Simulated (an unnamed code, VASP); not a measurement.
**Ca3Pb in VASP and in the unnamed code**

```
CELL_PARAMETERS angstrom
5.04986 0.00000 0.00000
0.00000 5.04986 0.00000
0.00000 0.00000 5.04986
ATOMIC_POSITIONS crystal
Ca 0.99393 0.52312 0.49305
Ca 0.49139 0.49764 0.00120
Ca 0.49498 0.00574 0.51685
Pb 0.01285 0.98286 0.99862
```

Alike in both runs: task single point; functional PBEsol; k mesh 3 × 3 × 3; occupations gaussian, width 0.1 eV; no spin polarisation.

|  | VASP | unnamed code |
| --- | --- | --- |
| version | VASP 6.6.1 | unnamed code |
| potentials or method | VASP PAW PBE potentials, release 64 (Ca_sv, Pb_d), cutoff 500 eV | plane waves, PAW |
| valence electrons in the cell | 44 | 44 |

|  | VASP | unnamed code | unnamed code less VASP |
| --- | --- | --- | --- |
| pressure (GPa) | -0.7 | -0.7 | -0.01 |
| traceless stress, the component that is largest in VASP (GPa) | 0.10 | 0.10 | -0.001 |
| rms of the force components (eV/Å) | 0.081 | 0.080 | -0.0002 |

VASP's potentials were made for PBE, not for PBEsol. Atom by atom the forces differ by 0.000 eV/Å (rms over components). The unnamed code's warnings: stress scf threshold loose.

Neither program's run includes spin-orbit coupling.
